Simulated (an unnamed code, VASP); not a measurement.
**NiHO2 (NiHO2 monolayer) in two plane-wave programs**

One calculation is typed for both programs; each brings its own data sets. How far apart do they land? The cell is taken from a series of runs on this material, whose earlier steps may have relaxed, scaled, displaced or heated it; both programs get it as it stands.

Main program and level: unnamed code; plane waves, with VASP 6.6.1 beside it; PBE, DFT+U.

## 1. The starting structure

The cell holds 8 atoms: 2 Ni, 4 O and 2 H. Its edges and angles: a = 2.979 Å, b = 5.957 Å, c = 17.990 Å, α = 90.0°, β = 90.0°, γ = 120.0°. It derives from NiHO2. One layer cut from the bulk crystal, unrelaxed. Vacuum lies along c.

## 2. The unnamed code: single point, PBE, DFT+U, pair 1

The unnamed code runs on its default PAW (the set named soft_2) files.

With cell and atoms fixed, the geometry can't cause a difference; cores, projectors, grids and the points listed under the comparison can.

Input file input.yaml:

```yaml
crystal:
  lattice:
    - [2.978559138, 2.89e-07, 0.0]
    - [-2.978559638, 5.159015472, 0.0]
    - [0.0, 0.0, 17.990392]
  atoms:
    - { symbol: Ni, position: [0.666667, 0.1666665, 0.472014], spin: 2.0 }
    - { symbol: Ni, position: [0.666667, 0.6666665, 0.472014], spin: 2.0 }
    - { symbol: O, position: [3.33e-07, 0.499999834, 0.416889] }
    - { symbol: O, position: [3.33e-07, 0.999999834, 0.416889] }
    - { symbol: O, position: [0.333333667, 0.333333166, 0.528454] }
    - { symbol: O, position: [0.333333667, 0.833333166, 0.528454] }
    - { symbol: H, position: [0.333333667, 0.333333166, 0.583111] }
    - { symbol: H, position: [0.333333667, 0.833333166, 0.583111] }
magnetization:
  spin_polarized: true
kpoints:
  mp_grid: { grid: [14, 7, 1] }
hamiltonian:
  xc: pbe
  hubbard:
    sites:
      - { species: Ni, l: d, u_eff: 6.0 }
      - { site: 0, l: d, u_eff: 6.0, starting_ns: [{ spin: up, occupation_matrix: ni1_major }, { spin: down, occupation_matrix: ni1_minor }] }
      - { site: 1, l: d, u_eff: 6.0, starting_ns: [{ spin: up, occupation_matrix: ni1_major }, { spin: down, occupation_matrix: ni1_minor }] }
    projectors: ortho-atomic
    occupation_matrices:
      ni1_major:
        matrix:
          - [0.996, 0.0, 0.0, 0.0, 0.0]
          - [0.0, 0.955, 0.0, 0.0, 0.03]
          - [0.0, 0.0, 0.955, 0.03, 0.0]
          - [0.0, 0.0, 0.03, 0.968, 0.0]
          - [0.0, 0.03, 0.0, 0.0, 0.968]
      ni1_minor:
        matrix:
          - [0.997, 0.0, 0.0, 0.0, 0.0]
          - [0.0, 0.5, 0.0, 0.0, 0.376]
          - [0.0, 0.0, 0.5, 0.376, 0.0]
          - [0.0, 0.0, 0.376, 0.713, 0.0]
          - [0.0, 0.376, 0.0, 0.0, 0.713]
scf:
  occupations: { method: fermi_dirac, width: 0.05 }
output:
  eigenvalues: true
  write_density: true
  write_potential: true
  elf: true
  volumetric_format: npy
```

Launch:

```console
> dft run input.yaml --threads 4 --pin off --max-ram 8192MiB --backend cpu --events-out ev --progress --plain --runs-dir out
```

Numbers of over 12 decimals in the logs are rounded to 6 here.

Output:

```text
Engine: dft, aarch64-unknown-linux-gnu
Pseudopotentials: kind: paw
Pseudopotential: Ni, paw, valence charge 18, recommended cutoff 420 eV (normal), Ni.paw
Pseudopotential: O, paw, valence charge 6, recommended cutoff 420 eV (normal), O.paw
Pseudopotential: H, paw, valence charge 1, recommended cutoff 420 eV (normal), H.paw
Functional definition: PBE
  parameter kappa = 0.804
  parameter beta = 0.066725
  exchange = pbe_x(kappa = kappa, mu = beta*pi^2/3)
  correlation = pbe_c(beta = beta)
Crystal: 8 atoms, lattice volume = 276.448 Å³
Basis set: ecut = 420 eV, 5329 PW (Γ)
Bands: 41, of which v1, the nominal top of the filled ones, is band 31 counted from 1 (30 counted from 0)
Symmetry: 4 space group operations
Space group: P3m1 (ITA 156), of the structure as read, at distance tolerance 6.5e-5 Å
Magnetic group: BNS 156.49 (UNI 1279), of the structure as read, at distance tolerance 6.5e-5 Å
k-points: 32 of 98 (time reversal used)
Non-local potential: Ni, projectors of the file, l = 0: 3, l = 1: 2, l = 2: 3, l = 3: 1
Non-local potential: O, projectors of the file, l = 0: 2, l = 1: 2, l = 2: 1
Non-local potential: H, projectors of the file, l = 0: 2, l = 1: 1
PAW form: soft (Blöchl's): semilocal exchange-correlation on the pseudo side does not see the compensation charge
PAW one-centre angular grid: Ni, 590 points (default); XC on 64 Gauss nodes
PAW one-centre angular grid: O, 110 points (default); XC on 64 Gauss nodes
PAW one-centre angular grid: H, 110 points (default); XC on 64 Gauss nodes
Initial density: superposition of atomic densities (neutral atoms: chi_scale 0, normalization atom)
Starting moments: Σ|m| = 4 μB on 2 of 8 sites
Initial wavefunctions: pseudopotential atomic-orbital guess
Functional: x = pbe(κ = 0.804, μ = 0.219515), c = pbe(β = 0.066725)
SCF iter   1: F=—  HF=-13974.788172 eV  |F-HF|=—  |Δ(HF+E_count)|=         —  Δρ=5.35e-2 (↑3.85e-2 ↓5.35e-2)  dr2=1.67e1  dr2_m=1.48e0  M=2.000 μB ∫|m|=3.484 μB  β_m=0.30  ethr=3.10e-3  ⟨swp⟩=7.4  Hψ=11778  notcnv=0  defer=17
preconditioner: auto → none  [metal: Δε(μ)=0.037 eV  Ē_g=14.080 eV  σ=0.050 eV  W_gap=0.18  n_scr=32 (ndim 8)  ℏωp=15.1 eV  f_vac=0.697  D(μ)=3.09/eV (n_scr^D=18)  sad-step TF]
SCF iter   2: F=—  HF=-13972.875088 eV  |F-HF|=—  |Δ(HF+E_count)|=    1.91e0  Δρ=3.43e-2 (↑1.61e-2 ↓3.43e-2)  dr2=4.97e0  dr2_m=7.03e-1  M=2.000 μB ∫|m|=3.539 μB  β_m=0.30  ethr=3.10e-3  ⟨swp⟩=2.9  Hψ=5161  notcnv=0  defer=281
SCF iter   3: F=—  HF=-13971.854781 eV  |F-HF|=—  |Δ(HF+E_count)|=    1.02e0  Δρ=2.03e-2 (↑1.68e-2 ↓2.03e-2)  dr2=1.22e0  dr2_m=4.08e-1  M=2.000 μB ∫|m|=3.702 μB  β_m=0.30  ethr=3.10e-3  ⟨swp⟩=4.1  Hψ=5608  notcnv=0  defer=288
SCF iter   4: F=—  HF=-13971.789968 eV  |F-HF|=—  |Δ(HF+E_count)|=   6.48e-2  Δρ=1.30e-2 (↑1.00e-2 ↓1.30e-2)  dr2=2.10e-1  dr2_m=2.07e-1  M=2.000 μB ∫|m|=3.748 μB  β_m=1.00  ethr=1.96e-3  ⟨swp⟩=3.8  Hψ=4559  notcnv=0  defer=270
SCF iter   5: F=—  HF=-13971.822992 eV  |F-HF|=—  |Δ(HF+E_count)|=   3.30e-2  Δρ=3.68e-3 (↑3.68e-3 ↓2.14e-3)  dr2=3.49e-2  dr2_m=1.10e-2  M=2.000 μB ∫|m|=3.898 μB  β_m=1.00  ethr=3.39e-4  ⟨swp⟩=3.3  Hψ=4320  notcnv=0  defer=271
SCF iter   6: F=—  HF=-13971.866239 eV  |F-HF|=—  |Δ(HF+E_count)|=   4.32e-2  Δρ=1.54e-3 (↑9.81e-4 ↓1.54e-3)  dr2=1.47e-2  dr2_m=6.38e-4  M=2.000 μB ∫|m|=3.923 μB  β_m=1.00  ethr=5.63e-5  ⟨swp⟩=2.5  Hψ=3900  notcnv=0  defer=271
SCF iter   7: F=—  HF=-13971.893650 eV  |F-HF|=—  |Δ(HF+E_count)|=   2.74e-2  Δρ=6.93e-4 (↑5.54e-4 ↓6.93e-4)  dr2=8.40e-4  dr2_m=6.82e-4  M=2.000 μB ∫|m|=3.962 μB  β_m=0.30  ethr=2.37e-5  ⟨swp⟩=2.4  Hψ=3464  notcnv=0  defer=260
Mixer restart at iter 7: flushing history
spin-set hold released at iteration 7 (site moments contracting): the magnetisation degrees of freedom join the quasi-Newton model from the next iteration; the mixer history was flushed
SCF iter   8: F=—  HF=-13971.910111 eV  |F-HF|=—  |Δ(HF+E_count)|=   1.65e-2  Δρ=7.03e-4 (↑7.03e-4 ↓5.66e-4)  dr2=3.78e-4  dr2_m=8.45e-4  M=2.000 μB ∫|m|=3.979 μB  β_m=0.65  ethr=1.35e-6  ⟨swp⟩=2.1  Hψ=4476  notcnv=0  defer=258
SCF iter   9: F=—  HF=-13971.933715 eV  |F-HF|=—  |Δ(HF+E_count)|=   2.36e-2  Δρ=2.13e-3 (↑1.34e-3 ↓2.13e-3)  dr2=2.91e-2  dr2_m=6.10e-4  M=2.000 μB ∫|m|=4.030 μB  β_m=0.46  ethr=6.10e-7  ⟨swp⟩=3.1  Hψ=5750  notcnv=0  defer=258  recentre
SCF iter  10: F=—  HF=-13971.929590 eV  |F-HF|=—  |Δ(HF+E_count)|=   4.12e-3  Δρ=8.13e-4 (↑8.13e-4 ↓3.57e-4)  dr2=1.59e-3  dr2_m=8.23e-4  M=2.000 μB ∫|m|=4.047 μB  β_m=0.55  ethr=6.10e-7  ⟨swp⟩=3.0  Hψ=5562  notcnv=0  defer=258
SCF iter  11: F=—  HF=-13971.930048 eV  |F-HF|=—  |Δ(HF+E_count)|=   4.58e-4  Δρ=4.64e-4 (↑3.73e-4 ↓4.64e-4)  dr2=2.23e-3  dr2_m=1.91e-4  M=2.000 μB ∫|m|=4.046 μB  β_m=0.50  ethr=6.10e-7  ⟨swp⟩=3.1  Hψ=5010  notcnv=0  defer=262
SCF iter  12: F=—  HF=-13971.929958 eV  |F-HF|=—  |Δ(HF+E_count)|=   8.99e-5  Δρ=2.67e-4 (↑1.63e-4 ↓2.67e-4)  dr2=3.59e-4  dr2_m=7.12e-5  M=2.000 μB ∫|m|=4.061 μB  β_m=0.43  ethr=6.10e-7  ⟨swp⟩=2.0  Hψ=4189  notcnv=0  defer=262
SCF iter  13: F=—  HF=-13971.929930 eV  |F-HF|=—  |Δ(HF+E_count)|=   2.84e-5  Δρ=5.35e-5 (↑4.64e-5 ↓5.35e-5)  dr2=6.45e-6  dr2_m=5.42e-6  M=2.000 μB ∫|m|=4.068 μB  β_m=0.55  ethr=5.78e-7  ⟨swp⟩=2.0  Hψ=3600  notcnv=0  defer=262
SCF iter  14: F=—  HF=-13971.929838 eV  |F-HF|=—  |Δ(HF+E_count)|=   9.20e-5  Δρ=2.09e-5 (↑1.41e-5 ↓2.09e-5)  dr2=6.12e-7  dr2_m=6.02e-7  M=2.000 μB ∫|m|=4.070 μB  β_m=0.78  ethr=1.04e-8  ⟨swp⟩=2.4  Hψ=4378  notcnv=0  defer=262
SCF iter  15: F=—  HF=-13971.929839 eV  |F-HF|=—  |Δ(HF+E_count)|=   1.04e-6  Δρ=9.60e-6 (↑5.42e-6 ↓9.60e-6)  dr2=1.35e-7  dr2_m=9.02e-8  M=2.000 μB ∫|m|=4.071 μB  β_m=0.89  ethr=9.87e-10  ⟨swp⟩=2.3  Hψ=4427  notcnv=0  defer=262
SCF iter  16: F=—  HF=-13971.929839 eV  |F-HF|=—  |Δ(HF+E_count)|=   3.20e-7  Δρ=5.93e-6 (↑3.88e-6 ↓5.93e-6)  dr2=1.05e-7  dr2_m=2.13e-8  M=2.000 μB ∫|m|=4.071 μB  β_m=0.87  ethr=1.61e-10  ⟨swp⟩=16.3  Hψ=13165  notcnv=0
SCF iter  17: F=—  HF=-13971.929839 eV  |F-HF|=—  |Δ(HF+E_count)|=   1.08e-7  Δρ=6.39e-6 (↑6.39e-6 ↓4.87e-6)  dr2=2.55e-7  dr2_m=2.84e-9  M=2.000 μB ∫|m|=4.071 μB  β_m=0.67  ethr=1.61e-10  ⟨swp⟩=3.9  Hψ=8208  notcnv=0
SCF iter  18: F=-13971.929839 eV  HF=-13971.929839 eV  |F-HF|=4.53e-8  |Δ(HF+E_count)|=   3.85e-8  Δρ=2.42e-6 (↑2.18e-6 ↓2.42e-6)  dr2=4.73e-8  dr2_m=1.06e-9  M=2.000 μB ∫|m|=4.071 μB  ethr=1.61e-10  ⟨swp⟩=1.3  Hψ=7335  notcnv=0
SCF 1 converged in 18 iterations: F = -13971.929839 eV  dr2 = 4.73e-8
  greatest PAW one-centre occupation: 1.001 electrons in one spin orbital (limit 2), on the Ni atom at site 1 (counted from 0), in its partial waves of l = 1
WARN: The output density's exchange-correlation potential varies sharply where the density is thin. Do not read a vacuum level from v_tot or v_xc, or from such a field of the output density. On a cell that repeats whose density bears no net charge and no dipole along the vacuum's axis use v_es (v_loc + v_h of the components); under efield.dipole_correction with no amplitude use v_es + v_field, which holds any externa [...]
SCF converged after 18 iterations
Magnetization: 2.0000 μB (32.0000 up, 30.0000 down)
Absolute magnetization: 4.0672 μB (∫|ρ↑−ρ↓|, with the PAW one-centre terms)
Spin contamination: 0.8961 ħ² per cell (⟨S²⟩ above its minimum at these occupations)
Per-site moments (μB) at R_I (Å): [(1.405553, 0.818870), (1.405553, 0.818870), (-0.451595, 0.818870), (-0.451595, 0.818870), (0.013934, 0.405612), (0.013934, 0.405612), (0.00333745, 0.405612), (0.00333745, 0.405612)]
Free energy (F): -13971.929839 eV
Harris-Foulkes:  -13971.929839 eV  (|F-HF|=4.53e-8)
Internal energy: -13971.904069 eV  (E = F + TS)
E sigma→0 (E₀):  -13971.916954 eV
Entropy (-TS):   -0.025770 eV (-3.221 meV/atom)
Fermi energy:    -2.082231 eV
--- Per-component energies (eV) ---
  E_band       = -1615.833446
  E_kinetic    = 1271.737157
  E_local      = -57852.199720  (includes V_loc(G=0)·N_el)
  E_nonlocal   = 1469.794770
  E_hartree    = 27663.863894
  E_xc         = -475.468216
  E_vxc        = -608.721881  (∫ρ·V_xc dr)
  E_hubbard    = 2.971739  (on-site DFT+U / exact-exchange correction)
  E_vhub       = -43.652826  (the Hubbard potential's part of the band-sum identity)
  E_paw        = -3886.515555  (= ΣΔE_a)
  E_vpaw       = -1180.498594  (= ΣTr[D̂ρ^β])
  E_aug_tail   = 0.008491  (compensation charges beyond the density's cutoff)
  E_ewald      = 17833.903372
  E_smearing   = -0.025770  (= −TS)
  E_closure    = -0.000000  (closes the sum)
  Σ components = -13971.929839   (vs F -13971.929839, Δ=0.00e0)
--- Specified on-site occupations, and those of the state reported ---
  electrons in the specified blocks: 16.5300 specified, 16.5322 found
  site 1 (l=d) ↑: largest change of an orbital's occupation 0.0006; electrons 4.8420 specified, 4.8430 found; spectral distance 0.0010
  site 0 (l=d) ↑: largest change of an orbital's occupation 0.0006; electrons 4.8420 specified, 4.8430 found; spectral distance 0.0010
  site 0 (l=d) ↓: largest change of an orbital's occupation 0.0005; electrons 3.4230 specified, 3.4231 found; spectral distance 0.0008
  site 1 (l=d) ↓: largest change of an orbital's occupation 0.0005; electrons 3.4230 specified, 3.4231 found; spectral distance 0.0008
--- Band table (eV; the first three rows and the last of 64) ---
  k-point 0 ↑: bands = [... 27 lower, -3.8903, -3.8903, -3.1702, -2.2401, -1.6174, -1.3190, -1.3190, -0.4483, ... 6 higher]
  k-point 1 ↑: bands = [... 27 lower, -4.0991, -3.9036, -3.0848, -2.2672, -1.6171, -1.5024, -1.3519, -0.3224, ... 6 higher]
  k-point 2 ↑: bands = [... 27 lower, -4.0933, -3.9591, -2.9781, -2.3390, -1.9618, -1.6110, -1.4330, 0.0278, ... 6 higher]
  k-point 31 ↓: bands = [... 27 lower, -4.3830, -3.3746, -3.3746, 0.9807, 0.9807, 1.1294, 1.1294, 3.3609, ... 6 higher]
Occupation matrices written to <dir>
```

Elapsed: 32 s, on 4 threads of Arm Neoverse V2, shared host; peak memory 1.2 GiB.

Reading the cycles: dr2 is the Hartree energy of the density residual (eV), the measure of convergence; HF is the Harris–Foulkes estimate of the energy, which meets the free energy F at convergence.

[end of part 1 of 3]

[Lines on the potential files, build, host, timing and source positions are cut from VASP's logs without a mark.]

[Logs are printed without paths, hosts, clocks, repeated set-up lines and the standing remarks that a program may print on its own settings, such as how far it seeks lower states.]

[Hosts, paths, dates, database ids (printed as entryN), source tags and the programs' standing remarks are cut or masked in the printed files.]

[VASP runs that did not converge can be left out without a line of their own.]
